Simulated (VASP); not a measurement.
# CoB15P16 (a cell with a defect) in VASP: single point with PBE

Aim: the single point of CoB15P16 (a cell with a defect) with PBE.

Program: VASP 6.6.1. These are calculated values, not measurements. Logs are shortened: lines on timing, memory, paths and dates and some standing lists are left out, and cuts for length are marked.

## (1) The cell of the first run

The cell holds a defect, 32 atoms: a = 7.878 Å, b = 7.878 Å, c = 7.878 Å, α = 109.47°, β = 109.47°, γ = 109.47°.

## (2) Single point, PBE, collinear spin, ferromagnetic start

INCAR

```
  PREC = Accurate
  ENCUT = 520
  EDIFF = 1E-7
  ISMEAR = 0
  SIGMA = 0.01
  LREAL = Auto
  LASPH = True
  NELM = 150
  ALGO = Normal
  ISIF = 2
  LWAVE = False
  LCHARG = False
  ISPIN = 2
  MAGMOM = 3 0 0 0 0 0 0 0 0 0 0 0 0 0 0 0 0 0 0 0 0 0 0 0 0 0 0 0 0 0 0 0
  LORBIT = 11
  LMAXMIX = 4
  GGA = PE
  NBANDS = 93
```

KPOINTS

```
Automatic mesh
0
Gamma
  2 2 2
  0.5 0.5 0.5
```

POSCAR

```
CoB15P16
1.0
   -4.5481927936      4.5481927936     -4.5481927936
    4.5481927936     -4.5481927936     -4.5481927936
   -4.5481927936     -4.5481927936      4.5481927936
Co B P
1 15 16
Direct
    0.0000000000      0.2500000000      0.7500000000
    0.7474136530      0.2500000000      1.0027017718
    0.5000000000      0.2500000000      0.2500000000
    0.2527017718     -0.0025863470      0.7500000000
    0.2527017718      0.2500000000      0.4974136530
    1.0000000000      0.9974136530      1.0027017718
    0.7472982282     -0.0027017718      0.2447118812
    0.5000000000      0.7500000000      0.7500000000
    0.4947118812     -0.0027017718      0.4972982282
    0.2525863470      0.7552881188      1.0025863470
    0.0000000000      0.7500000000      0.2500000000
    0.7474136530      0.5027017718      0.7500000000
    0.7472982282      0.7447118812      0.4972982282
    0.5052881188      0.5025863470      1.0025863470
    0.2525863470      0.5025863470      0.2552881188
    0.0000000000      0.5027017718      0.4974136530
    0.0000000000      0.5184698130      0.7500000000
    0.7531530077      0.5014630116      0.0014630116
    0.4983100039      0.4968469923      0.2483100039
    0.2684698130      0.2500000000      0.7500000000
    0.2514630116      0.5014630116      0.5031530077
    0.0000000000      0.2500000000      0.0184698130
    0.7485369884      0.2500000000      0.2516899961
    0.5016899961     -0.0014630116      0.7500000000
    0.5016899961      0.2500000000      0.4985369884
    0.2514630116      0.0031530077      0.0014630116
    0.0000000000     -0.0014630116      0.2516899961
    0.7485369884      0.7516899961      0.7500000000
    0.7315301870     -0.0184698130      0.4815301870
    0.4983100039      0.7483100039     -0.0031530077
    0.2468469923      0.7483100039      0.2483100039
    0.0000000000      0.7516899961      0.4985369884
```

Potentials or basis: VASP PAW PBE potentials, release 64 (Co, B, P).

Launch:

```
> cat potpaw_PBE.64/Co/POTCAR potpaw_PBE.64/B/POTCAR potpaw_PBE.64/P/POTCAR > POTCAR
> mpirun -np 1 vasp_std > vasp.out
```

OUTCAR:

```text
PREC = Accurate
   ENCUT = 520
   EDIFF = 1E-7
   ISMEAR = 0
   LREAL = Auto
   LASPH = True
   NELM = 150
   ISIF = 2
   ISPIN = 2
   LORBIT = 11
   GGA = PE

 ion  position               nearest neighbor table
   1  0.000  0.250  0.750-  17 2.11  20 2.11  22 2.11  29 2.11
   2  0.747  0.250  0.003-  22 1.95  23 1.96  18 1.97  24 1.97
   3  0.500  0.250  0.250-  23 1.95  25 1.95  26 1.95  19 1.95
   4  0.253  0.997  0.750-  20 1.95  24 1.96  26 1.97  32 1.97
   5  0.253  0.250  0.497-  20 1.95  25 1.96  27 1.97  21 1.97
   6  0.000  0.997  0.003-  22 1.95  27 1.96  26 1.97  28 1.97
[... 24 lines left out ...]
  31  0.247  0.748  0.248-  11 1.95   9 1.96  15 1.97  10 1.97
  32  0.000  0.752  0.499-  11 1.95  16 1.96  13 1.97   4 1.97

  LATTYP: Found a body centered cubic cell.
 ALAT       =     9.0963855872

  Lattice vectors:

 A1 = (  -4.5481927936,   4.5481927936,  -4.5481927936)
 A2 = (   4.5481927936,  -4.5481927936,  -4.5481927936)
 A3 = (  -4.5481927936,  -4.5481927936,   4.5481927936)

Analysis of symmetry for initial positions (statically):
=====================================================================
 Subroutine PRICEL returns:
 Original cell was already a primitive cell.

 Routine SETGRP: Setting up the symmetry group for a
 body centered cubic supercell.

 Subroutine GETGRP returns: Found 24 space group operations
 (whereof  2 operations were pure point group operations)
 out of a pool of 48 trial point group operations.

The static configuration has the point symmetry C_1h.
 The point group associated with its full space group is T_d .

Analysis of symmetry for dynamics (positions and initial velocities):
=====================================================================
 Subroutine PRICEL returns:
 Original cell was already a primitive cell.

 Routine SETGRP: Setting up the symmetry group for a
 body centered cubic supercell.

 Subroutine GETGRP returns: Found 24 space group operations
 (whereof  2 operations were pure point group operations)
 out of a pool of 48 trial point group operations.

The dynamic configuration has the point symmetry C_1h.
 The point group associated with its full space group is T_d .

Analysis of structural, dynamic, and magnetic symmetry:
=====================================================================
 Subroutine PRICEL returns:
 Original cell was already a primitive cell.

 Routine SETGRP: Setting up the symmetry group for a
 body centered cubic supercell.

 Subroutine GETGRP returns: Found 24 space group operations
 (whereof  2 operations were pure point group operations)
 out of a pool of 48 trial point group operations.

The overall configuration has the point symmetry C_1h.
 The point group associated with its full space group is T_d .

 Subroutine INISYM returns: Found 24 space group operations
 (whereof  2 operations are pure point group operations),
 and found     1 'primitive' translations

----------------------------------------------------------------------------------------

                                     Primitive cell

  volume of cell :     376.3367

  direct lattice vectors                    reciprocal lattice vectors
    -4.548192794  4.548192794 -4.548192794    -0.109933774  0.000000000 -0.109933774
     4.548192794 -4.548192794 -4.548192794     0.000000000 -0.109933774 -0.109933774
    -4.548192794 -4.548192794  4.548192794    -0.109933774 -0.109933774  0.000000000

  length of vectors
     7.877701001  7.877701001  7.877701001     0.155469835  0.155469835  0.155469835

  position of ions in fractional coordinates (direct lattice)
     0.000000000  0.250000000  0.750000000
     0.747413653  0.250000000  0.002701772
     0.500000000  0.250000000  0.250000000
     0.252701772  0.997413653  0.750000000
     0.252701772  0.250000000  0.497413653
     0.000000000  0.997413653  0.002701772
[... 24 lines left out ...]
     0.246846992  0.748310004  0.248310004
     0.000000000  0.751689996  0.498536988

  ion indices of the primitive-cell ions
   primitive index   ion index
                 1           1
                 2           2
                 3           3
                 4           4
                 5           5
                 6           6
[... 24 lines left out ...]
                31          31
                32          32

----------------------------------------------------------------------------------------

 KPOINTS: Automatic mesh

Automatic generation of k-mesh.
 Grid dimensions read from file:
 generate k-points for:    2    2    2

 Generating k-lattice:

  Cartesian coordinates                     Fractional coordinates (reciprocal lattice)
    -0.054966887  0.000000000 -0.054966887     0.500000000  0.000000000  0.000000000
     0.000000000 -0.054966887 -0.054966887     0.000000000  0.500000000  0.000000000
    -0.054966887 -0.054966887  0.000000000     0.000000000  0.000000000  0.500000000

  Length of vectors
     0.077734917  0.077734917  0.077734917

  Shift w.r.t. Gamma in fractional coordinates (k-lattice)
     0.500000000  0.500000000  0.500000000

 Subroutine IBZKPT returns following result:
 ===========================================

 Found      2 irreducible k-points:

 Following reciprocal coordinates:
            Coordinates               Weight
  0.250000  0.250000  0.250000      2.000000
 -0.250000  0.250000  0.250000      6.000000
   k-points           NKPTS =      2   k-points in BZ     NKDIM =      2   number of bands    NBANDS=     93
   number of dos      NEDOS =    301   number of ions     NIONS =     32
   total plane-waves  NPLWV = 216000
   dimension x,y,z NGX =    60 NGY =   60 NGZ =   60
   dimension x,y,z NGXF=   120 NGYF=  120 NGZF=  120
   ions per type =               1  15  16
   NGX,Y,Z   is equivalent  to a cutoff of  12.66, 12.66, 12.66 a.u.
   NGXF,Y,Z  is equivalent  to a cutoff of  25.32, 25.32, 25.32 a.u.
 SYSTEM =  unknown system
   PREC   = accura    normal or accurate (medium, high low for compatibility)
   ISTART =      0    job   : 0-new  1-cont  2-samecut
   ICHARG =      2    charge: 1-file 2-atom 10-const
   ISPIN  =      2    spin polarized calculation?
   LNONCOLLINEAR =      F non collinear calculations
   LSORBIT =      F    spin-orbit coupling
   LASPH  =      T    aspherical Exc in radial PAW
   ENCUT  =  520.0 eV  38.22 Ry    6.18 a.u.  14.65 14.65 14.65*2*pi/ulx,y,z
   NELM   =    150;   NELMIN=  2; NELMDL= -5     # of ELM steps
   EDIFF  = 0.1E-06   stopping-criterion for ELM
   LREAL  =      T    real-space projection
   EDIFFG = 0.1E-05   stopping-criterion for IOM
   NSW    =      0    number of steps for IOM
   IBRION =     -1    ionic relax: 0-MD 1-quasi-New 2-CG
   NFREE  =      0    steps in history (QN), initial steepest desc. (CG)
   ISIF   =      2    stress and relaxation
   ISYM   =      2    0-nonsym 1-usesym 2-fastsym
   POTIM  = 0.5000    time-step for ionic-motion
   TEBEG  =    0.0;   TEEND  =   0.0 temperature during run
   PSTRESS=    0.0 pullay stress
   NELECT =     134.0000    total number of electrons
   NUPDOWN=      -1.0000    fix difference up-down
   EMIN   =  10.00;   EMAX   =-10.00  energy-range for DOS
   EFERMI =   0.00;   METHOD = LEGACY
   ISMEAR =     0;   SIGMA  =   0.01  broadening in eV -4-tet -1-fermi 0-gaus
   EFERMI_NEDOS =   21; number of points for ismear=-14 and -15
   IALGO  =     38    algorithm
   IMIX   =      4    mixing-type and parameters
     AMIX     =   0.40;   BMIX     =  1.00
     AMIX_MAG =   1.60;   BMIX_MAG =  1.00
  volume/ion in A,a.u.               =      11.76        79.36
  Fermi-wavevector in a.u.,A,eV,Ry     =   1.160337  2.192719 18.318646  1.346383
  Thomas-Fermi vector in A             =   2.296921
   LORBIT       =     11    0 simple, 1 ext, 2 COOP (PROOUT), +10 PAW based schemes
   GGA     = PE    functional components
   LHFCALC =     F    Hartree Fock is set to
   AEXX    =    0.0000 exact exchange contribution
   IVDW    =     0    specifies the selected vdW correction
   LEPSILON=     F    determine dielectric tensor
   LRPA    =     F    only Hartree local field effects (RPA)
 spin polarized calculation
 Gauss-broadening in eV      SIGMA  =   0.01
  energy-cutoff  :      520.00
  volume of cell :      376.34
 maximum number of plane-waves:     10168
 NGX is ok and might be reduce to    60
   NGX = 29   NGY = 29   NGZ = 29

 number of electron     134.0000003 magnetization       2.0000015

 Free energy of the ion-electron system (eV)
  ---------------------------------------------------
  ext. energy  EPLUGINS =         0.00000000
  ---------------------------------------------------
  free energy    TOTEN  =      -204.60666272 eV

  energy without entropy =     -204.60401265  energy(sigma->0) =     -204.60533769

 E-fermi :   7.8439     XC(G=0): -10.9758

 val. band max:        7.8370721398   @ k =  -0.2500   0.2500   0.2500
 cond. band min:       8.0655454905   @ k =   0.2500   0.2500   0.2500
 fundamental gap:      0.2284733507
 Fermi energy:         7.8439094075

 spin component 1

 k-point     1 :       0.2500    0.2500    0.2500
  band No.  band energies     occupation
      1      -6.8836      1.00000
      2      -6.8836      1.00000
      3      -6.8836      1.00000
      4      -6.5301      1.00000
      5      -4.3269      1.00000
      6      -4.3269      1.00000
[... 71 lines left out ...]
     78      10.3970      0.00000
     79      10.5146      0.00000

 k-point     2 :      -0.2500    0.2500    0.2500
  band No.  band energies     occupation
      1      -7.5345      1.00000
      2      -6.1818      1.00000
      3      -6.1498      1.00000
      4      -6.1498      1.00000
      5      -5.8475      1.00000
      6      -4.9821      1.00000
[... 71 lines left out ...]
     78      11.0843      0.00000
     79      11.2037      0.00000
 Fermi energy:         7.8439094075

 spin component 2

 k-point     1 :       0.2500    0.2500    0.2500
  band No.  band energies     occupation
      1      -6.8535      1.00000
      2      -6.8535      1.00000
      3      -6.8535      1.00000
      4      -6.4710      1.00000
      5      -4.2886      1.00000
      6      -4.2886      1.00000
[... 71 lines left out ...]
     78      10.4665      0.00000
     79      10.5739      0.00000

 k-point     2 :      -0.2500    0.2500    0.2500
  band No.  band energies     occupation
      1      -7.4994      1.00000
      2      -6.1600      1.00000
      3      -6.1107      1.00000
      4      -6.1107      1.00000
      5      -5.8046      1.00000
      6      -4.9389      1.00000
[... 71 lines left out ...]
     78      11.1280      0.00000
     79      11.2540      0.00000
 [bands above 79 left out]

------------------------ aborting loop because EDIFF is reached ----------------------------------------

  FORCE on cell =-STRESS in cart. coord.  units (eV):
  Direction    XX          YY          ZZ          XY          YZ          ZX
  --------------------------------------------------------------------------------------
  -------------------------------------------------------------------------------------
  Total        7.9936239      7.9936239      7.9936239      0.0000000      0.0000000      0.0000000
  in kB       34.0312347     34.0312347     34.0312347      0.0000000      0.0000000      0.0000000
  external PRESSURE =      34.0312347 kB  Pullay stress =       0.0000000 kB

 VOLUME and BASIS-vectors are now :
 -----------------------------------------------------------------------------
  energy-cutoff  :      520.00
  volume of cell :      376.34
      direct lattice vectors                 reciprocal lattice vectors
    -4.548192794  4.548192794 -4.548192794    -0.109933774  0.000000000 -0.109933774
     4.548192794 -4.548192794 -4.548192794     0.000000000 -0.109933774 -0.109933774
    -4.548192794 -4.548192794  4.548192794    -0.109933774 -0.109933774  0.000000000

 POSITION                                       TOTAL-FORCE (eV/Angst)
 -----------------------------------------------------------------------------------
     -2.27410     -4.54819      2.27410         0.000000     -0.000000      0.000000
     -2.27462      2.25005     -4.52414        -0.015632      0.013660     -0.013660
     -2.27410      0.00000     -2.27410         0.000000     -0.000000      0.000000
     -0.02405     -6.79824     -2.27462         0.013660     -0.013660     -0.015632
     -2.27462     -2.25005     -0.02405        -0.015632     -0.013660      0.013660
      4.52414     -4.54872     -4.52414         0.013660     -0.015632     -0.013660
[... 24 lines left out ...]
      1.15139     -3.41011     -3.39680        -0.002170     -0.009814     -0.002170
      1.15139     -5.68627     -1.15139        -0.002170      0.009814      0.002170
 -----------------------------------------------------------------------------------
    total drift:                                0.000004      0.000004      0.000004

  FREE ENERGIE OF THE ION-ELECTRON SYSTEM (eV)
  ---------------------------------------------------
  free  energy   TOTEN  =      -204.6066627212 eV

  energy  without entropy=     -204.6040126521  energy(sigma->0) =     -204.60533769

 total charge

# of ion       s       p       d       tot
------------------------------------------
    1        0.577   0.611   7.539   8.727
    2        0.672   1.268   0.000   1.940
    3        0.673   1.291   0.000   1.964
    4        0.672   1.268   0.000   1.940
    5        0.672   1.268   0.000   1.940
    6        0.672   1.268   0.000   1.940
[... 24 lines left out ...]
   31        0.995   1.571   0.000   2.566
   32        0.995   1.571   0.000   2.566
--------------------------------------------------
tot         26.617  44.855   7.539  79.011

 magnetization (x)

# of ion       s       p       d       tot
------------------------------------------
    1        0.007   0.135   0.866   1.008
    2        0.001   0.005   0.000   0.007
    3        0.004   0.008   0.000   0.012
    4        0.001   0.005   0.000   0.007
    5        0.001   0.005   0.000   0.007
    6        0.001   0.005   0.000   0.007
[... 24 lines left out ...]
   31        0.002   0.007   0.000   0.009
   32        0.002   0.007   0.000   0.009
--------------------------------------------------
tot          0.079   0.460   0.866   1.405
```

Wall time 4.3 min (1 thread of Intel Xeon 6975P-C (Granite Rapids), shared host); peak memory 0.69 GiB.

What came out:

```yaml
Free_energy: -204.6067 eV
Pressure: 3.4 GPa
Largest_force: 0.025 eV/Å
Band_gap_on_the_k_mesh: zero (filled and empty bands overlap)
Net_moment: 2.00 μB per cell
Site_moments: Co +1.01; B +0.01; P +0.04, +0.01 (each value once) μB
Valence_electrons_inside_the_program's_atomic_spheres: Co 8.73; B 1.94, 1.96 (each value once); P 2.58, 2.57 (each value once)
```

Forces in eV/Å, atoms in the order of the input:
```
Co   0.000  0.000  0.000
B   -0.016  0.014 -0.014
B    0.000  0.000  0.000
B    0.014 -0.014 -0.016
B   -0.016 -0.014  0.014
B    0.014 -0.016 -0.014
B   -0.014 -0.014  0.016
B    0.000  0.000  0.000
B   -0.014  0.016 -0.014
B    0.016  0.014  0.014
B    0.000  0.000  0.000
B   -0.014  0.014 -0.016
B    0.016 -0.014 -0.014
B    0.014  0.016  0.014
B    0.014  0.014  0.016
B   -0.014 -0.016  0.014
P    0.010 -0.010 -0.010
P    0.002 -0.010  0.002
P   -0.010 -0.002 -0.002
P   -0.010  0.010 -0.010
P    0.002  0.002 -0.010
P   -0.010 -0.010  0.010
P    0.010  0.002 -0.002
P    0.002 -0.002  0.010
P    0.010 -0.002  0.002
P   -0.010  0.002  0.002
P    0.002  0.010 -0.002
P   -0.002  0.002  0.010
P    0.010  0.010  0.010
P   -0.002 -0.002 -0.010
P   -0.002 -0.010 -0.002
P   -0.002  0.010  0.002
```

Caveat: the k points lie up to 0.49 Å⁻¹ apart.

The gap in the log of VASP goes by the Fermi energy; the results here count the filled bands.